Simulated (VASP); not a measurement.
# A VASP study of ZrSe3 (LDA): structure first, properties next

Aim: relax ZrSe3, then compute properties on the relaxed cell. The steps: relaxing cell and atoms (LDA), second relaxation, single point with fields (LDA), band structure (LDA), density of states (LDA), vibrations at Γ (LDA), volume scan with LDA, fit for LDA and ionic relaxation at fixed cell (LDA), changed input. The start is a cell from a database of measured crystal structures.

Method: LDA; plane waves and PAW (Zr_sv, Se), in VASP 6.6.1.

**1. Set-up**

Before any relaxation, the start is as follows. It takes space group P2_1/m (No. 11, monoclinic). Conventional cell: a = 5.411 Å, b = 3.749 Å, c = 9.444 Å, α = 90.00°, β = 97.48°, γ = 90.00°. Nearest to Zr lie 8 Se at 2.72 to 2.87 Å. Nearest to Se lie 4 Zr at 2.72 to 2.87 Å. Nearest to Se lie 1 Se at 2.34 Å and 2 Zr at 2.73 Å. Nearest to Se lie 1 Se at 2.34 Å and 2 Zr at 2.74 Å. Farther neighbours and most contacts between anions are not listed.

Coordinates:

```
Zr Se
1.0
     5.41090    0.00000    0.00000
     0.00000    3.74880    0.00000
    -1.22942    0.00000    9.36363
Zr Se
2 6
Direct
  0.28500 0.25000 0.65600
  0.71500 0.75000 0.34400
  0.76200 0.25000 0.55400
  0.23800 0.75000 0.44600
  0.45600 0.25000 0.17400
  0.54400 0.75000 0.82600
  0.88800 0.25000 0.16900
  0.11200 0.75000 0.83100
```

**2. Relaxing cell and atoms (LDA)**

The start need not lie at this functional's minimum. ISIF = 3 frees volume, shape and positions, and EDIFFG sets the threshold on forces and stress at which the search stops. LDA, the lowest rung, knows the local density alone.

INCAR

```
SYSTEM = ZrSe3
PREC = Accurate
ENCUT = 400
EDIFF = 1E-06
NELM = 100
ISMEAR = 0
SIGMA = 0.05
LREAL = .FALSE.
ALGO = Normal
GGA = CA
NBANDS = 38
LASPH = .TRUE.
LORBIT = 11
LWAVE = .FALSE.
LCHARG = .FALSE.
KPAR = 4
IBRION = 2
NSW = 60
ISIF = 3
EDIFFG = -0.01
```

POSCAR

```
ZrSe3
1.0
    5.4109000000      0.0000000000      0.0000000000
    0.0000000000      3.7488000000      0.0000000000
   -1.2294209091      0.0000000000      9.3636349901
Zr Se
2 6
Direct
    0.2850000000      0.2500000000      0.6560000000
    0.7150000000      0.7500000000      0.3440000000
    0.7620000000      0.2500000000      0.5540000000
    0.2380000000      0.7500000000      0.4460000000
    0.4560000000      0.2500000000      0.1740000000
    0.5440000000      0.7500000000      0.8260000000
    0.8880000000      0.2500000000      0.1690000000
    0.1120000000      0.7500000000      0.8310000000
```

KPOINTS

```
Automatic mesh
0
Gamma
4 5 2
0 0 0
```

PAW data sets: Zr_sv and Se (LDA family, release 64).

On the command line:

```console
$ mpirun -np 4 vasp_std
```

The program printed:

```text
[banner, memory and clock lines left out]
running    4 mpi-ranks, on    1 nodes
 distrk:  each k-point on    1 cores,    4 groups
 distr:  one band on    1 cores,    1 groups

 POSCAR found type information on POSCAR ZrSe
 POSCAR found :  2 types and       8 ions
 LDA part: xc-table for (Slater(with rela. corr.)+CA(PZ))
 , standard interpolation
 POSCAR, INCAR and KPOINTS ok, starting setup
 FFT: planning ... GRIDC
 FFT: planning ... GRID_SOFT
 FFT: planning ... GRID
 WAVECAR not read
 entering main loop
       N       E                     dE             d eps       ncg     rms          rms(c)
DAV:   1     0.403598179747E+03    0.40360E+03   -0.24622E+04  1368   0.117E+03
DAV:   2    -0.181683863291E+02   -0.42177E+03   -0.41153E+03  1704   0.302E+02
DAV:   3    -0.525030259346E+02   -0.34335E+02   -0.33959E+02  1972   0.763E+01
DAV:   4    -0.548962481547E+02   -0.23932E+01   -0.23879E+01  2200   0.168E+01
DAV:   5    -0.549923547167E+02   -0.96107E-01   -0.96096E-01  1854   0.251E+00    0.206E+01
DAV:   6    -0.524298333700E+02    0.25625E+01   -0.85875E+00  1616   0.119E+01    0.857E+00
DAV:   7    -0.522334961476E+02    0.19634E+00   -0.11457E+00  2042   0.431E+00    0.362E+00
DAV:   8    -0.522146052921E+02    0.18891E-01   -0.19869E-01  1710   0.177E+00    0.823E-01
DAV:   9    -0.522105226089E+02    0.40827E-02   -0.23202E-02  1842   0.699E-01    0.333E-01
DAV:  10    -0.522104914606E+02    0.31148E-04   -0.42343E-03  1798   0.301E-01    0.128E-01
DAV:  11    -0.522104501749E+02    0.41286E-04   -0.46063E-04  1754   0.774E-02    0.538E-02
DAV:  12    -0.522104512603E+02   -0.10854E-05   -0.81805E-05  1662   0.440E-02    0.206E-02
DAV:  13    -0.522104508041E+02    0.45623E-06   -0.62566E-06  1640   0.117E-02
   1 F= -.52210451E+02 E0= -.52210451E+02  d E =-.522105E+02
 curvature:   0.00 expect dE= 0.000E+00 dE for cont linesearch  0.000E+00
 trial: gam= 0.00000 g(F)=  0.124E-01 g(S)=  0.118E+00 ort = 0.000E+00 (trialstep = 0.100E+01)
 search vector abs. value=  0.131E+00
 bond charge predicted
       N       E                     dE             d eps       ncg     rms          rms(c)
DAV:   1    -0.528244932354E+02   -0.61404E+00   -0.20119E+01  1408   0.261E+01    0.755E+00
DAV:   2    -0.523720385620E+02    0.45245E+00   -0.15058E+00  1562   0.691E+00    0.266E+00
DAV:   3    -0.522295442910E+02    0.14249E+00   -0.47230E-01  1712   0.339E+00    0.112E+00
DAV:   4    -0.522344125002E+02   -0.48682E-02   -0.71008E-02  1934   0.804E-01    0.442E-01
DAV:   5    -0.522364998188E+02   -0.20873E-02   -0.22211E-02  2116   0.632E-01    0.341E-01
DAV:   6    -0.522372544814E+02   -0.75466E-03   -0.30509E-03  1842   0.207E-01    0.125E-01
DAV:   7    -0.522373245268E+02   -0.70045E-04   -0.38320E-04  1904   0.928E-02    0.188E-02
DAV:   8    -0.522373266162E+02   -0.20894E-05   -0.12344E-05  1698   0.179E-02    0.883E-03
DAV:   9    -0.522373268466E+02   -0.23042E-06   -0.15093E-06  1082   0.674E-03
   2 F= -.52237327E+02 E0= -.52237267E+02  d E =-.268760E-01
[... from here on, the cycles between the ionic steps are left out ...]
   3 F= -.52252264E+02 E0= -.52252254E+02  d E =-.418127E-01
   4 F= -.52274091E+02 E0= -.52273116E+02  d E =-.218274E-01
   5 F= -.52275924E+02 E0= -.52274081E+02  d E =-.236606E-01
   6 F= -.52285690E+02 E0= -.52282915E+02  d E =-.976580E-02
   7 F= -.52285830E+02 E0= -.52283136E+02  d E =-.990570E-02
   8 F= -.52289511E+02 E0= -.52286683E+02  d E =-.368122E-02
   9 F= -.52290195E+02 E0= -.52287464E+02  d E =-.436530E-02
  10 F= -.52292097E+02 E0= -.52289477E+02  d E =-.190234E-02
  11 F= -.52295941E+02 E0= -.52293143E+02  d E =-.574584E-02
  12 F= -.52295438E+02 E0= -.52292798E+02  d E =-.524264E-02
  13 F= -.52296991E+02 E0= -.52293938E+02  d E =-.679557E-02
  14 F= -.52300688E+02 E0= -.52297651E+02  d E =-.369716E-02
  15 F= -.52304698E+02 E0= -.52301980E+02  d E =-.770695E-02
  16 F= -.52306980E+02 E0= -.52304373E+02  d E =-.228209E-02
  17 F= -.52307021E+02 E0= -.52304425E+02  d E =-.232337E-02
  18 F= -.52308827E+02 E0= -.52306223E+02  d E =-.180547E-02
  19 F= -.52309537E+02 E0= -.52306924E+02  d E =-.251571E-02
  20 F= -.52310757E+02 E0= -.52308152E+02  d E =-.122038E-02
  21 F= -.52311005E+02 E0= -.52308392E+02  d E =-.146854E-02
  22 F= -.52311139E+02 E0= -.52308531E+02  d E =-.160250E-02
  23 F= -.52311974E+02 E0= -.52309389E+02  d E =-.835216E-03
  24 F= -.52312239E+02 E0= -.52309690E+02  d E =-.110017E-02
  25 F= -.52312782E+02 E0= -.52310329E+02  d E =-.543069E-03
  26 F= -.52312933E+02 E0= -.52310585E+02  d E =-.693919E-03
  27 F= -.52313344E+02 E0= -.52311104E+02  d E =-.410457E-03
  28 F= -.52313671E+02 E0= -.52311704E+02  d E =-.737884E-03
  29 F= -.52314028E+02 E0= -.52312143E+02  d E =-.357206E-03
  30 F= -.52314338E+02 E0= -.52312612E+02  d E =-.666558E-03
  31 F= -.52314957E+02 E0= -.52313253E+02  d E =-.619118E-03
  32 F= -.52315108E+02 E0= -.52313406E+02  d E =-.770659E-03
  33 F= -.52315256E+02 E0= -.52313561E+02  d E =-.918052E-03
  34 F= -.52315701E+02 E0= -.52313986E+02  d E =-.445183E-03
  35 F= -.52316083E+02 E0= -.52314289E+02  d E =-.827273E-03
  36 F= -.52316408E+02 E0= -.52314615E+02  d E =-.325120E-03
  37 F= -.52316876E+02 E0= -.52315052E+02  d E =-.792821E-03
  38 F= -.52317159E+02 E0= -.52315290E+02  d E =-.282940E-03
  39 F= -.52317220E+02 E0= -.52315306E+02  d E =-.343983E-03
  40 F= -.52317362E+02 E0= -.52315440E+02  d E =-.141709E-03
  41 F= -.52317370E+02 E0= -.52315444E+02  d E =-.149589E-03
  42 F= -.52317510E+02 E0= -.52315655E+02  d E =-.140834E-03
  43 F= -.52317576E+02 E0= -.52315809E+02  d E =-.206420E-03
 curvature:  -3.15 expect dE=-0.401E-03 dE for cont linesearch -0.165E-07
 trial: gam= 0.26508 g(F)=  0.886E-04 g(S)=  0.388E-04 ort =-0.269E-05 (trialstep = 0.755E+00)
 search vector abs. value=  0.223E-03
 bond charge predicted
       N       E                     dE             d eps       ncg     rms          rms(c)
DAV:   1    -0.523176317004E+02   -0.54922E-04   -0.52024E-03  1374   0.300E-01    0.358E-02
DAV:   2    -0.523176476783E+02   -0.15978E-04   -0.25908E-04  1682   0.601E-02    0.142E-02
DAV:   3    -0.523176461170E+02    0.15614E-05   -0.59277E-06  1650   0.109E-02    0.986E-03
DAV:   4    -0.523176453182E+02    0.79876E-06   -0.20172E-06  1004   0.722E-03
  44 F= -.52317645E+02 E0= -.52315897E+02  d E =-.693961E-04
 trial-energy change:   -0.000069  1 .order   -0.000069   -0.000096   -0.000042
 step:   1.3347(harm=  1.3347)  dis= 0.00205  next Energy=   -52.317660 (dE=-0.845E-04)
 reached required accuracy - stopping structural energy minimisation
```

Run time: 10 min. Hardware: 4 MPI ranks of AMD EPYC 7R43, shared host; peak memory 0.84 GiB; 38 min of CPU time.

Lines that name or quote the potential files are left out of all logs, and their timing lines are given in words.

OUTCAR, selected parts (step 2):

```text
ion  position               nearest neighbor table
   1  0.285  0.250  0.656-   4 2.72   4 2.72   6 2.73   6 2.73   8 2.74   8 2.74   3 2.87   3 2.87

  LATTYP: Found a simple monoclinic cell.
 ALAT       =     5.4109000000
 B/A-ratio  =     0.6928237447
 C/A-ratio  =     1.7453658356
 COS(beta)  =    -0.1301801047

 Subroutine GETGRP returns: Found  4 space group operations
 (whereof  2 operations were pure point group operations)

The static configuration has the point symmetry S_2 .
 The point group associated with its full space group is C_2h.

 Found     18 irreducible k-points:

   k-points           NKPTS =     18   k-points in BZ     NKDIM =     18   number of bands    NBANDS=     38

   dimension x,y,z NGX =    36 NGY =   24 NGZ =   64
   dimension x,y,z NGXF=    72 NGYF=   48 NGZF=  128

   ENCUT  =  400.0 eV  29.40 Ry    5.42 a.u.   8.82  6.11 15.40*2*pi/ulx,y,z

   NELECT =      60.0000    total number of electrons

 k-points in reciprocal lattice and weights: Automatic mesh
   0.00000000  0.00000000  0.00000000       0.025
   0.25000000  0.00000000  0.00000000       0.050
   0.50000000  0.00000000  0.00000000       0.025
   0.00000000  0.20000000  0.00000000       0.050
   0.25000000  0.20000000  0.00000000       0.100
   0.50000000  0.20000000  0.00000000       0.050
   0.00000000  0.40000000  0.00000000       0.050
   0.25000000  0.40000000  0.00000000       0.100
   0.50000000  0.40000000  0.00000000       0.050
[...]
0.25000000  0.40000000  0.50000000       0.100
   0.50000000  0.40000000  0.50000000       0.050

 average (electrostatic) potential at core
       1 -78.0103       2 -78.0103       3 -58.4327       4 -58.4327       5 -58.9084
       6 -58.9084       7 -58.8971       8 -58.8971

 E-fermi :   5.3938

 k-point     1 :       0.0000    0.0000    0.0000
  band No.  band energies     occupation
    ...
     25       4.4842      2.00000
     26       4.7897      2.00000
     27       4.8105      2.00000
     28       4.9647      2.00000
     29       5.3456      1.82695
     30       5.7681      0.00000
     31       6.2574      0.00000
     32       6.4997      0.00000
     33       8.3190      0.00000
     34       8.4889      0.00000
    ...

 k-point     2 :       0.2500    0.0000    0.0000
  band No.  band energies     occupation
    ...
     25       3.9141      2.00000
     26       4.3563      2.00000
     27       5.0618      2.00000
     28       5.0908      2.00000
     29       5.1339      2.00000
     30       5.6331      0.00000
     31       6.4298      0.00000
     32       6.6332      0.00000
     33       7.2861      0.00000
     34       7.5321      0.00000
    ...

 k-point     3 :       0.5000    0.0000    0.0000
  band No.  band energies     occupation
    ...
     26       3.7730      2.00000
     27       4.2996      2.00000
     28       4.4906      2.00000
     29       5.2788      1.99885
     30       5.3274      1.93935
     31       5.6031      0.00000
     32       5.8701      0.00000
     33       6.7222      0.00000
     34       6.8838      0.00000
     35       7.5590      0.00000
    ...

  Total        0.0663678      0.0346000     -0.0134560      0.0000000      0.0000000     -0.0083234
  in kB        0.6041879      0.3149859     -0.1224988      0.0000000      0.0000000     -0.0757735
  external PRESSURE =       0.2655583 kB  Pullay stress =       0.0000000 kB

  energy-cutoff  :      400.00
  volume of cell :      175.99
      direct lattice vectors                 reciprocal lattice vectors
     5.291028819  0.000000000  0.072377532     0.188694476  0.000000000  0.022273325
     0.000000000  3.639484288  0.000000000     0.000000000  0.274764203  0.000000000
    -1.077062798  0.000000000  9.124627802    -0.001496745  0.000000000  0.109416837

 POSITION                                       TOTAL-FORCE (eV/Angst)
 -----------------------------------------------------------------------------------
      0.76321      0.90987      6.09365         0.001363     -0.000000      0.005772
      3.45076      2.72961      3.10336        -0.001363     -0.000000     -0.005772
      3.42402      0.90987      5.15223         0.000097      0.000000     -0.001747
      0.78994      2.72961      4.04478        -0.000097     -0.000000      0.001747
      2.24304      0.90987      1.53568         0.002706     -0.000000      0.007752
      1.97093      2.72961      7.66132        -0.002706      0.000000     -0.007752
      4.68660      0.90987      1.54651         0.003504     -0.000000      0.006316
     -0.47263      2.72961      7.65050        -0.003504     -0.000000     -0.006316
 -----------------------------------------------------------------------------------
    total drift:                                0.000000      0.000000     -0.000000

  FREE ENERGIE OF THE ION-ELECTRON SYSTEM (eV)
  ---------------------------------------------------
  free  energy   TOTEN  =       -52.3176453182 eV

  energy  without entropy=      -52.3141482420  energy(sigma->0) =      -52.31589678

 reached required accuracy - stopping structural energy minimisation

 total charge
# of ion       s       p       d       tot
------------------------------------------
    1        2.161   5.998   1.615   9.774
    2        2.161   5.998   1.615   9.774
    3        1.455   2.402   0.035   3.892
    4        1.455   2.402   0.035   3.892
    5        1.497   2.285   0.052   3.834
    6        1.497   2.285   0.052   3.834
    7        1.498   2.283   0.050   3.832
    8        1.498   2.283   0.050   3.832
--------------------------------------------------
tot         13.223  25.937   3.503  42.663

[... 3 further parts left out ...]
```

CONTCAR:

```
ZrSe3
   1.00000000000000
     5.2910288190509212    0.0000000000000000    0.0723775321963206
     0.0000000000000000    3.6394842877768063    0.0000000000000000
    -1.0770627975533869    0.0000000000000000    9.1246278016144569
  Zr              Se
     2     6
Direct
     0.2797387606452470    0.2500000000000000    0.6656053251936995
     0.7202612393547529    0.7500000000000000    0.3343946748063003
     0.7608514159984723    0.2500000000000000    0.5586157872950260
     0.2391485840015282    0.7500000000000000    0.4413842127049738
     0.4574537842392835    0.2500000000000000    0.1646723995489554
     0.5425462157607165    0.7500000000000000    0.8353276004510449
     0.9187810534598735    0.2500000000000000    0.1621993837203882
     0.0812189465401265    0.7500000000000000    0.8378006162796119
```

The k-mesh is coarse for a metal. The bonds form layers, held to each other by dispersion, which LDA lacks; its overbinding stands in for it by accident. The run keeps the 4 symmetry operations of its start, so it cannot find a distortion of lower symmetry.

The steps of the relaxation (22 of 44):

| step | energy less that of the first step (eV) | largest force (eV/Å) | pressure (GPa) | volume (Å³) |
| --- | --- | --- | --- | --- |
| 1 | 0.0000 | 0.2325 | -2.15 | 189.94 |
| 3 | -0.0418 | 0.4138 | 0.28 | 184.47 |
| 5 | -0.0655 | 0.2576 | -0.11 | 181.99 |
| 7 | -0.0754 | 0.1303 | 0.21 | 180.58 |
| 9 | -0.0797 | 0.1153 | -0.60 | 181.43 |
| 11 | -0.0855 | 0.0998 | -0.42 | 180.42 |
| 13 | -0.0865 | 0.1812 | -0.28 | 179.76 |
| 15 | -0.0942 | 0.1104 | 0.37 | 177.05 |
| 17 | -0.0966 | 0.1093 | -0.07 | 177.15 |
| 19 | -0.0991 | 0.0418 | -0.04 | 176.83 |
| 21 | -0.1006 | 0.0922 | 0.02 | 176.21 |
| 24 | -0.1018 | 0.0704 | -0.12 | 176.16 |
| 26 | -0.1025 | 0.0444 | 0.13 | 175.63 |
| 28 | -0.1032 | 0.0513 | -0.05 | 175.99 |
| 30 | -0.1039 | 0.0493 | -0.09 | 176.00 |
| 32 | -0.1047 | 0.0601 | 0.34 | 175.16 |
| 34 | -0.1052 | 0.0384 | 0.15 | 175.48 |
| 36 | -0.1060 | 0.0421 | -0.03 | 175.70 |
| 38 | -0.1067 | 0.0285 | 0.02 | 175.70 |
| 40 | -0.1069 | 0.0201 | 0.00 | 175.81 |
| 42 | -0.1071 | 0.0261 | -0.03 | 175.93 |
| 44 | -0.1072 | 0.0082 | 0.03 | 175.99 |

| cell as run | before | after | change |
| --- | --- | --- | --- |
| a (Å) | 5.411 | 5.292 | -2.2 % |
| b (Å) | 3.749 | 3.639 | -2.9 % |
| c (Å) | 9.444 | 9.188 | -2.7 % |
| β (°) | 97.48 | 95.95 | -1.6 % |
| volume (Å³/atom) | 23.74 | 22.00 | -7.3 % |

The atoms that moved most (Å, as changes of fractional coordinates times the final cell):

| atom | dx | dy | dz | length |
| --- | --- | --- | --- | --- |
| Se8 | -0.170 | 0.000 | 0.060 | 0.180 |
| Se7 | 0.170 | 0.000 | -0.060 | 0.180 |
| Zr1 | -0.038 | 0.000 | 0.087 | 0.095 |
| Zr2 | 0.038 | 0.000 | -0.087 | 0.095 |
| Se6 | -0.018 | 0.000 | 0.085 | 0.087 |
| Se5 | 0.018 | 0.000 | -0.085 | 0.087 |
| Se4 | 0.011 | 0.000 | -0.042 | 0.043 |
| Se3 | -0.011 | 0.000 | 0.042 | 0.043 |

Final coordinates:

```xyz
8
Lattice="5.2910 0.0000 0.0724 0.0000 3.6395 0.0000 -1.0771 0.0000 9.1246" Properties=species:S:1:pos:R:3 pbc="T T T"
Zr    0.7632    0.9099    6.0936
Zr    3.4508    2.7296    3.1034
Se    3.4240    0.9099    5.1522
Se    0.7899    2.7296    4.0448
Se    2.2430    0.9099    1.5357
Se    1.9709    2.7296    7.6613
Se    4.6866    0.9099    1.5465
Se   -0.4726    2.7296    7.6505
```

Numbers from this step:

- electrons: 60
- bands: 38
- irreducible k-points: 18
- symmetry operations: 4
- free energy (TOTEN): -52.3176 eV
- energy at zero smearing: -52.3159 eV
- Fermi energy: 5.394 eV
- pressure: 0.02656 GPa
- metallic: yes
- SCF cycles over all ionic steps: 281

It ends with a largest force of 0.008 eV/Å and a pressure of 0.03 GPa. The volume lies -7.3 % from that of the database's start, which holds the thermal and zero-point expansion of its experiment. LDA is known to overbind.

(Continued in part 2 of 7.)

[Lines on the potential files, build, host, timing and source positions are cut from VASP's logs without a mark.]

[Logs are printed without paths, hosts, clocks, repeated set-up lines and the standing remarks that a program may print on its own settings, such as how far it seeks lower states.]

[Hosts, paths, dates, database ids (printed as entryN), source tags and the programs' standing remarks are cut or masked in the printed files.]

[A measured line is paired with the nearest computed mode of its activity, which favours agreement.]

[In band tables of VASP the shares of atoms and orbitals are scaled to a sum of 1 inside the atoms' spheres.]
